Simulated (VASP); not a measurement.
# Na3In (Fm-3m) in VASP: settings compared, part 2 of 2

VASP 6.6.1. The steps go on from the part before.

## (5) Relaxation of cell and atoms, BLYP+D3(BJ)

This run uses another cell than the first one, of 29.44 Å³/atom.

INCAR reads:

```
SYSTEM = Na3In
PREC     = Accurate       ! precision mode
ENCUT    = 600            ! plane-wave cutoff, eV
EDIFF    = 1E-6           ! SCF threshold, eV
ISMEAR   = 1              ! smearing method
SIGMA    = 0.1            ! smearing width, eV
LREAL    = .False.        ! projectors in reciprocal space
LASPH    = .True.         ! aspherical terms in the spheres
NELM     = 100            ! most SCF steps
ALGO     = Normal         ! electronic algorithm
ISIF     = 3              ! what is computed and relaxed
LWAVE    = .False.        ! write WAVECAR
LCHARG   = .False.        ! write CHGCAR
GGA      = B5             ! functional
ALDAX    = 1.0          
AGGAX    = 1.0          
AGGAC    = 1.0          
ALDAC    = 0.0          
IVDW     = 12             ! dispersion correction
VDW_S6   = 1.0          
VDW_S8   = 2.6996       
VDW_A1   = 0.4298       
VDW_A2   = 4.2359       
IBRION   = 2              ! ionic algorithm
NSW      = 80             ! ionic steps
EDIFFG   = -0.01          ! ionic threshold
```

KPOINTS reads:

```
regular mesh
0
Gamma
  5 5 5
  0 0 0
```

POSCAR reads:

```
Na3In
1.0
    5.5019400000      0.0000000000      0.0000000000
    2.7509700000      4.7648198101      0.0000000000
    2.7509700000      1.5882732700      4.4923151985
Na In
3 1
Direct
    0.2500000000      0.2500000000      0.2500000000
    0.7500000000      0.7500000000      0.7500000000
    0.5000000000      0.5000000000      0.5000000000
    0.0000000000      0.0000000000      0.0000000000
```

Launch:

```
$ cat potpaw_PBE.64/Na_pv/POTCAR potpaw_PBE.64/In_d/POTCAR > POTCAR
$ mpirun -np 1 vasp_std > vasp.out
```

Wall time 6.2 min (1 thread of Intel Xeon 8259CL, shared host); peak memory 0.34 GiB.

The run converged. Its results:

| Item | Value |
| --- | --- |
| Free energy | -7.3318 eV |
| Relaxed volume | 25.48 Å³/atom |
| Relaxed cell | a = 5.243 Å, b = 5.243 Å, c = 5.243 Å, α = 60.00°, β = 60.00°, γ = 60.00° |
| Space group after relaxing (to 0.1 Å) | Fm-3m (No. 225) |
| Energy gained by relaxing | 27.7 meV/atom |
| Ionic steps | 4 |
| Pressure after relaxing | 0.0 GPa |
| Band gap on the k mesh | zero (bands 17 and 18 overlap by 1.70 eV) |
| Dispersion energy per atom | -0.586 eV |

Step by step:
```csv
step,energy change (eV),largest force (eV/Å),pressure (GPa),volume (Å³)
1,0.0000,0.0000,-1.99,117.77
2,-0.0649,0.0000,-1.36,111.66
3,-0.1058,0.0000,-0.46,104.98
4,-0.1107,0.0000,0.02,101.93
```

Final structure:
```cif
data_structure
_symmetry_space_group_name_H-M 'P 1'
_symmetry_Int_Tables_number 1
_cell_length_a 5.2433
_cell_length_b 5.2433
_cell_length_c 5.2433
_cell_angle_alpha 60.000
_cell_angle_beta 60.000
_cell_angle_gamma 60.000
_cell_volume 101.93
loop_
_atom_site_label
_atom_site_type_symbol
_atom_site_fract_x
_atom_site_fract_y
_atom_site_fract_z
_atom_site_occupancy
Na1 Na 0.25000 0.25000 0.25000 1
Na2 Na 0.75000 0.75000 0.75000 1
Na3 Na 0.50000 0.50000 0.50000 1
In1 In 0.00000 0.00000 0.00000 1
```

Levels at points of the mesh, in eV from the Fermi level:
| k point | band 13 | band 14 | band 15 | band 16 | band 17 | band 18 | band 19 | band 20 | band 21 |
| --- | --- | --- | --- | --- | --- | --- | --- | --- | --- |
| (0.00, 0.00, 0.00) | -14.19 | -14.19 | -6.21 | 1.29 | 1.29 | 1.29 | 2.03 | 3.93 | 3.93 |

Caveat: the PAW data sets were made with another functional, which shifts forces and pressure a little; spin-orbit coupling is left out, which moves the levels of the heavy elements.

## (6) Relaxation of cell and atoms, PBEsol

This run uses another cell than the first one, of 29.44 Å³/atom.

INCAR reads:

```
SYSTEM = Na3In
  PREC = Accurate
  ENCUT = 600
  EDIFF = 1E-6
  ISMEAR = 1
  SIGMA = 0.1
  LREAL = .False.
  LASPH = .True.
  NELM = 100
  ALGO = Normal
  ISIF = 3
  LWAVE = .False.
  LCHARG = .False.
  GGA = PS
  IBRION = 2
  NSW = 80
  EDIFFG = -0.01
```

KPOINTS reads:

```
Automatic mesh
0
Gamma
  5 5 5
  0 0 0
```

POSCAR is that of step 5.

Potentials or basis: VASP PAW PBE potentials, release 64 (Na_pv, In_d).

Launch:

```
$ cat potpaw_PBE.64/Na_pv/POTCAR potpaw_PBE.64/In_d/POTCAR > POTCAR
$ mpirun -np 1 vasp_std > vasp.out
```

OUTCAR:

```text
SYSTEM = Na3In
   PREC = Accurate
   ENCUT = 600
   EDIFF = 1E-6
   ISMEAR = 1
   LREAL = .False.
   LASPH = .True.
   NELM = 100
   ISIF = 3
   GGA = PS
   IBRION = 2
   NSW = 80
   EDIFFG = -0.01

 ion  position               nearest neighbor table
   1  0.250  0.250  0.250-   4 3.37   4 3.37   4 3.37   4 3.37
   2  0.750  0.750  0.750-   4 3.37   4 3.37   4 3.37   4 3.37
   3  0.500  0.500  0.500-
   4  0.000  0.000  0.000-   2 3.37   1 3.37   2 3.37   1 3.37   1 3.37   2 3.37   2 3.37   1 3.37

  LATTYP: Found a face centered cubic cell.
 ALAT       =     7.7809181674

  Lattice vectors:

 A1 = (   5.5019400000,   0.0000000000,   0.0000000000)
 A2 = (   2.7509700000,   4.7648198101,   0.0000000000)
 A3 = (   2.7509700000,   1.5882732700,   4.4923151985)

Analysis of symmetry for initial positions (statically):
=====================================================================
 Subroutine PRICEL returns:
 Original cell was already a primitive cell.

 Routine SETGRP: Setting up the symmetry group for a
 face centered cubic supercell.

 Subroutine GETGRP returns: Found 48 space group operations
 (whereof 48 operations were pure point group operations)
[... 142 lines left out ...]
 NGX is ok and might be reduce to    48
   NGX = 21   NGY = 21   NGZ = 21

--------------------------------------- Ionic step        1  -------------------------------------------

 number of electron      33.9999982 magnetization

 Free energy of the ion-electron system (eV)
  ---------------------------------------------------
  ext. energy  EPLUGINS =         0.00000000
  ---------------------------------------------------
  free energy    TOTEN  =        -7.35859574 eV

  energy without entropy =       -7.35096300  energy(sigma->0) =       -7.35605149

------------------------ aborting loop because EDIFF is reached ----------------------------------------

  FORCE on cell =-STRESS in cart. coord.  units (eV):
  Direction    XX          YY          ZZ          XY          YZ          ZX
  --------------------------------------------------------------------------------------
  -------------------------------------------------------------------------------------
  Total       -0.1614446     -0.1614446     -0.1614446     -0.0000000      0.0000000     -0.0000000
  in kB       -2.1963497     -2.1963497     -2.1963497     -0.0000000      0.0000000     -0.0000000
  external PRESSURE =      -2.1963497 kB  Pullay stress =       0.0000000 kB
[... 101 lines left out ...]
--------------------------------------- Ionic step        4  -------------------------------------------

 number of electron      33.9999994 magnetization

 Free energy of the ion-electron system (eV)
  ---------------------------------------------------
  ext. energy  EPLUGINS =         0.00000000
  ---------------------------------------------------
  free energy    TOTEN  =        -7.36016997 eV

  energy without entropy =       -7.35247429  energy(sigma->0) =       -7.35760474

 E-fermi :   2.0183     XC(G=0):  -7.8836

 val. band max:        1.9998690496   @ k =   0.4000   0.2000  -0.0000
 cond. band min:       2.0428105049   @ k =  -0.4000   0.4000   0.0000
 fundamental gap:      0.0429414553
 Fermi energy:         2.0182999114

 k-point     1 :       0.0000    0.0000    0.0000
  band No.  band energies     occupation
      1     -22.5298      2.00000
      2     -22.5298      2.00000
      3     -22.5298      2.00000
      4     -22.1308      2.00000
      5     -22.1308      2.00000
      6     -22.1308      2.00000
[... 260 lines left out ...]
  FREE ENERGIE OF THE ION-ELECTRON SYSTEM (eV)
  ---------------------------------------------------
  free  energy   TOTEN  =        -7.3601699660 eV

  energy  without entropy=       -7.3524742908  energy(sigma->0) =       -7.35760474

 reached required accuracy - stopping structural energy minimisation
```

OSZICAR:

```text
N       E                     dE             d eps       ncg     rms          rms(c)
DAV:   1     0.318699997117E+03    0.31870E+03   -0.18970E+04   420   0.200E+03
DAV:   2     0.137228295027E+02   -0.30498E+03   -0.30163E+03   420   0.499E+02
DAV:   3    -0.683487052029E+01   -0.20558E+02   -0.20454E+02   490   0.157E+02
[... 29 lines left out ...]
DAV:   3    -0.736030820821E+01    0.14041E-02   -0.35109E-03   510   0.864E-01    0.805E-02
DAV:   4    -0.736019157032E+01    0.11664E-03   -0.14263E-04   448   0.118E-01    0.316E-02
DAV:   5    -0.736017142090E+01    0.20149E-04   -0.99957E-06   421   0.263E-02    0.141E-02
DAV:   6    -0.736016994491E+01    0.14760E-05   -0.21384E-06   306   0.235E-02    0.276E-03
DAV:   7    -0.736016996599E+01   -0.21079E-07   -0.24936E-07   210   0.750E-03
   4 F= -.73601700E+01 E0= -.73576047E+01  d E =-.157422E-02
```

It took 2.7 min on 1 thread of Intel Xeon 8259CL, shared host; peak memory 0.34 GiB.

What came out:

| Property | Result |
| --- | --- |
| Free energy | -7.3602 eV |
| Relaxed volume | 28.92 Å³/atom |
| Relaxed cell | a = 5.469 Å, b = 5.469 Å, c = 5.469 Å, α = 60.00°, β = 60.00°, γ = 60.00° |
| Space group after relaxing (to 0.1 Å) | Fm-3m (No. 225) |
| Energy gained by relaxing | 0.4 meV/atom |
| Ionic steps | 4 |
| Pressure after relaxing | 0.0 GPa |
| Band gap on the k mesh | zero (bands 17 and 18 overlap by 1.65 eV) |

Step by step:
```csv
step,energy change (eV),largest force (eV/Å),pressure (GPa),volume (Å³)
1,0.0000,0.0000,-0.22,117.77
2,-0.0009,0.0000,-0.19,117.08
3,-0.0014,0.0000,0.09,115.04
4,-0.0016,0.0000,0.00,115.68
```

Final structure:
```yaml
crystal:
  lattice:
    - [5.46921, 0.00000, 0.00000]
    - [2.73461, 4.73648, 0.00000]
    - [2.73461, 1.57883, 4.46559]
  atoms:
    - { symbol: Na, position: [0.25000, 0.25000, 0.25000] }
    - { symbol: Na, position: [0.75000, 0.75000, 0.75000] }
    - { symbol: Na, position: [0.50000, 0.50000, 0.50000] }
    - { symbol: In, position: [0.00000, 0.00000, 0.00000] }
```

Caveat: the PAW data sets were made with another functional, which shifts forces and pressure a little; spin-orbit coupling is left out, which moves the levels of the heavy elements.

## (7) Relaxation of cell and atoms, r2SCAN+D4

This run uses another cell than the first one, of 29.44 Å³/atom.

POSCAR is that of step 6.

INCAR.step1 reads:

```
  PREC = Accurate
  ENCUT = 600
  ISMEAR = 1
  SIGMA = 0.1
  LREAL = False
  LASPH = True
  NELM = 100
  GGA = PE
  ALGO = Normal
  EDIFF = 1E-4
  LWAVE = True
  LCHARG = False
```

INCAR.step2 reads:

```
  PREC = Accurate
  ENCUT = 600
  EDIFF = 1E-6
  ISMEAR = 1
  SIGMA = 0.1
  LREAL = False
  LASPH = True
  NELM = 100
  ALGO = Normal
  ISIF = 3
  LWAVE = False
  LCHARG = False
  METAGGA = R2SCAN
  LMIXTAU = True
  IVDW = 13
  VDW_S6 = 1.0
  VDW_S8 = 0.6018749
  VDW_A1 = 0.51559235
  VDW_A2 = 5.77342911
  IBRION = 2
  NSW = 80
  EDIFFG = -0.01
  ISTART = 1
```

KPOINTS reads:

```
Automatic mesh
0
Gamma
  5 5 5
```

Potentials or basis: VASP PAW PBE potentials, release 64 (Na_pv, In_d).

Launch:

```
$ cat potpaw_PBE.64/Na_pv/POTCAR potpaw_PBE.64/In_d/POTCAR > POTCAR
$ cp INCAR.step1 INCAR
$ mpirun -np 1 vasp_std > vasp.out
$ cp INCAR.step2 INCAR
$ mpirun -np 1 vasp_std > vasp.out
```

OUTCAR:

```text
PREC = Accurate
   ENCUT = 600
   EDIFF = 1E-6
   ISMEAR = 1
   LREAL = False
   LASPH = True
   NELM = 100
   ISIF = 3
   METAGGA = R2SCAN
   IVDW = 13
   IBRION = 2
   NSW = 80
   EDIFFG = -0.01
   ISTART = 1

 ion  position               nearest neighbor table
   1  0.250  0.250  0.250-   4 3.37   4 3.37   4 3.37   4 3.37
   2  0.750  0.750  0.750-   4 3.37   4 3.37   4 3.37   4 3.37
   3  0.500  0.500  0.500-
   4  0.000  0.000  0.000-   2 3.37   1 3.37   2 3.37   1 3.37   1 3.37   2 3.37   2 3.37   1 3.37

  LATTYP: Found a face centered cubic cell.
 ALAT       =     7.7809181674

  Lattice vectors:

 A1 = (   5.5019400000,   0.0000000000,   0.0000000000)
 A2 = (   2.7509700000,   4.7648198101,   0.0000000000)
 A3 = (   2.7509700000,   1.5882732700,   4.4923151985)

Analysis of symmetry for initial positions (statically):
=====================================================================
 Subroutine PRICEL returns:
 Original cell was already a primitive cell.

 Routine SETGRP: Setting up the symmetry group for a
 face centered cubic supercell.

 Subroutine GETGRP returns: Found 48 space group operations
 (whereof 48 operations were pure point group operations)
 out of a pool of 48 trial point group operations.

The static configuration has the point symmetry O_h .

Analysis of symmetry for dynamics (positions and initial velocities):
=====================================================================
 Subroutine PRICEL returns:
 Original cell was already a primitive cell.

 Routine SETGRP: Setting up the symmetry group for a
 face centered cubic supercell.

 Subroutine GETGRP returns: Found 48 space group operations
 (whereof 48 operations were pure point group operations)
 out of a pool of 48 trial point group operations.

The dynamic configuration has the point symmetry O_h .

 Subroutine INISYM returns: Found 48 space group operations
 (whereof 48 operations are pure point group operations),
 and found     1 'primitive' translations

----------------------------------------------------------------------------------------

                                     Primitive cell

[... 78 lines left out ...]
   NELM   =    100;   NELMIN=  2; NELMDL=  0     # of ELM steps
   EDIFF  = 0.1E-05   stopping-criterion for ELM
   LREAL  =      F    real-space projection
   EDIFFG = -.1E-01   stopping-criterion for IOM
   NSW    =     80    number of steps for IOM
   IBRION =      2    ionic relax: 0-MD 1-quasi-New 2-CG
   NFREE  =      1    steps in history (QN), initial steepest desc. (CG)
   ISIF   =      3    stress and relaxation
   ISYM   =      2    0-nonsym 1-usesym 2-fastsym
   POTIM  = 0.5000    time-step for ionic-motion
   TEBEG  =    0.0;   TEEND  =   0.0 temperature during run
   PSTRESS=    0.0 pullay stress
   NELECT =      34.0000    total number of electrons
   NUPDOWN=      -1.0000    fix difference up-down
   EMIN   =  10.00;   EMAX   =-10.00  energy-range for DOS
   EFERMI =   0.00;   METHOD = LEGACY
   ISMEAR =     1;   SIGMA  =   0.10  broadening in eV -4-tet -1-fermi 0-gaus
   EFERMI_NEDOS =   21; number of points for ismear=-14 and -15
   IALGO  =     38    algorithm
   IMIX   =      4    mixing-type and parameters
     AMIX     =   0.40;   BMIX     =  1.00
     AMIX_MAG =   1.60;   BMIX_MAG =  1.00
  volume/ion in A,a.u.               =      29.44       198.69
  Fermi-wavevector in a.u.,A,eV,Ry     =   1.081991  2.044666 15.928400  1.170704
  Thomas-Fermi vector in A             =   2.218021
   LORBIT       =      0    0 simple, 1 ext, 2 COOP (PROOUT), +10 PAW based schemes
   METAGGA = R2SCAN    functional components
   LHFCALC =     F    Hartree Fock is set to
   AEXX    =    0.0000 exact exchange contribution
   IVDW    =    13    specifies the selected vdW correction
   LEPSILON=     F    determine dielectric tensor
   LRPA    =     F    only Hartree local field effects (RPA)
 conjugate gradient relaxation of ions
 non-spin polarized calculation
 Methfessel and Paxton  Order N= 1 SIGMA  =   0.10
  energy-cutoff  :      600.00
  volume of cell :      117.77
 maximum number of plane-waves:      3956
 NGX is ok and might be reduce to    48
   NGX = 21   NGY = 21   NGZ = 21

--------------------------------------- Ionic step        1  -------------------------------------------

 number of electron      33.9999982 magnetization

 Free energy of the ion-electron system (eV)
  ---------------------------------------------------
  ext. energy  EPLUGINS =         0.00000000
  ---------------------------------------------------
  free energy    TOTEN  =       -33.62319865 eV

  energy without entropy =      -33.61615329  energy(sigma->0) =      -33.62085019

------------------------ aborting loop because EDIFF is reached ----------------------------------------

  DFT-D4 for vdW energy calculation

  Edisp (eV):   -0.08057
[... 75 lines left out ...]
--------------------------------------- Ionic step        3  -------------------------------------------

 number of electron      33.9999995 magnetization

 Free energy of the ion-electron system (eV)
  ---------------------------------------------------
  ext. energy  EPLUGINS =         0.00000000
  ---------------------------------------------------
  free energy    TOTEN  =       -33.62381966 eV

  energy without entropy =      -33.61688459  energy(sigma->0) =      -33.62150797

 E-fermi :   2.0307     XC(G=0):  -8.3698

 val. band max:        2.0221821570   @ k =  -0.4000   0.4000   0.0000
 cond. band min:       2.0361511717   @ k =   0.4000   0.2000  -0.0000
 fundamental gap:      0.0139690147
 Fermi energy:         2.0307470066

 k-point     1 :       0.0000    0.0000    0.0000
  band No.  band energies     occupation
      1     -23.8010      2.00000
      2     -23.8007      2.00000
      3     -23.8007      2.00000
      4     -23.3332      2.00000
      5     -23.3329      2.00000
      6     -23.3329      2.00000
[... 264 lines left out ...]
  FREE ENERGIE OF THE ION-ELECTRON SYSTEM (eV)
  ---------------------------------------------------
  free  energy   TOTEN  =       -33.7059520880 eV

  energy  without entropy=      -33.6990170232  energy(sigma->0) =      -33.70364040

 reached required accuracy - stopping structural energy minimisation
```

OUTCAR.step1:

```text
PREC = Accurate
   ENCUT = 600
   ISMEAR = 1
   LREAL = False
   LASPH = True
[... 451 lines left out ...]
      2.75097      1.58827      1.12308        -0.000000     -0.000000      0.000000
      8.25291      4.76482      3.36924         0.000000      0.000000     -0.000000
      5.50194      3.17655      2.24616        -0.000000     -0.000000      0.000000
      0.00000      0.00000      0.00000        -0.000000     -0.000000      0.000000
 -----------------------------------------------------------------------------------
    total drift:                                0.000000     -0.000000     -0.000000

  FREE ENERGIE OF THE ION-ELECTRON SYSTEM (eV)
  ---------------------------------------------------
  free  energy   TOTEN  =        -6.7412899440 eV

  energy  without entropy=       -6.7337069406  energy(sigma->0) =       -6.73876228
```

OSZICAR.step1:

```text
N       E                     dE             d eps       ncg     rms          rms(c)
DAV:   1     0.318798594480E+03    0.31880E+03   -0.19029E+04   420   0.200E+03
DAV:   2     0.143272188333E+02   -0.30447E+03   -0.30113E+03   420   0.500E+02
DAV:   3    -0.619544762286E+01   -0.20523E+02   -0.20420E+02   490   0.157E+02
DAV:   4    -0.676151505475E+01   -0.56607E+00   -0.56577E+00   485   0.287E+01
DAV:   5    -0.679114301724E+01   -0.29628E-01   -0.29627E-01   629   0.565E+00    0.169E+00
DAV:   6    -0.675639017696E+01    0.34753E-01   -0.43797E-02   543   0.380E+00    0.879E-01
DAV:   7    -0.674122356860E+01    0.15167E-01   -0.44404E-02   504   0.239E+00    0.229E-01
DAV:   8    -0.674129811590E+01   -0.74547E-04   -0.44667E-03   483   0.801E-01    0.554E-02
DAV:   9    -0.674128994404E+01    0.81719E-05   -0.35307E-04   406   0.194E-01
   1 F= -.67412899E+01 E0= -.67387623E+01  d E =-.758300E-02
```

It took 13 min on 1 thread of Intel Xeon 8259CL, shared host; peak memory 0.37 GiB.

Results:

* Free energy: -33.7060 eV
* Relaxed volume: 28.88 Å³/atom
* Relaxed cell: a = 5.467 Å, b = 5.467 Å, c = 5.467 Å, α = 60.00°, β = 60.00°, γ = 60.00°
* Space group after relaxing (to 0.1 Å): Fm-3m (No. 225)
* Energy gained by relaxing: 0.5 meV/atom
* Ionic steps: 3
* Pressure after relaxing: 0.0 GPa
* Band gap on the k mesh: zero (bands 17 and 18 overlap by 1.67 eV)
* Dispersion energy per atom: -0.021 eV

Step by step:
| step | energy change (eV) | largest force (eV/Å) | pressure (GPa) | volume (Å³) |
| --- | --- | --- | --- | --- |
| 1 | 0.0000 | 0.0000 | -0.22 | 117.77 |
| 2 | -0.0010 | 0.0000 | -0.15 | 117.09 |
| 3 | -0.0022 | 0.0000 | -0.01 | 115.53 |

Final structure:
```
CELL_PARAMETERS angstrom
5.46688 0.00000 0.00000
2.73344 4.73446 0.00000
2.73344 1.57815 4.46369
ATOMIC_POSITIONS crystal
Na 0.25000 0.25000 0.25000
Na 0.75000 0.75000 0.75000
Na 0.50000 0.50000 0.50000
In 0.00000 0.00000 0.00000
```

Caveat: the PAW data sets were made with another functional, which shifts forces and pressure a little; spin-orbit coupling is left out, which moves the levels of the heavy elements.

## (8) The runs side by side

```csv
task,level,cell,cutoff (eV),gap on the mesh (eV),pressure (GPa),relaxed volume (Å³/atom)
single point,BLYP+D3(BJ),"a = 5.242 Å, angles 60.0°, 4 atoms",520,none,0.0,-
single point,PBEsol,"a = 5.469 Å, angles 60.0°, 4 atoms",520,none,0.0,-
single point,r2SCAN+D4,"a = 5.479 Å, angles 60.0°, 4 atoms",520,none,0.0,-
relaxation of cell and atoms,BLYP+D3(BJ),"relaxed from a = 5.502 Å, angles 60.0°, 4 atoms",600,none,0.0,25.48
relaxation of cell and atoms,PBEsol,"relaxed from a = 5.502 Å, angles 60.0°, 4 atoms",600,none,0.0,28.92
relaxation of cell and atoms,r2SCAN+D4,"relaxed from a = 5.502 Å, angles 60.0°, 4 atoms",600,none,0.0,28.88
```

Alike in all rows: potentials or basis VASP PAW PBE potentials, release 64 (Na_pv, In_d); no spin polarisation; k mesh 5 × 5 × 5; smearing methfessel-paxton 0.1 eV.

Caveats: the PAW data sets were made with another functional, which shifts forces and pressure a little; spin-orbit coupling is left out, which moves the levels of the heavy elements.

Total energies depend on the potentials used, so only differences within one code and one set of settings carry meaning.
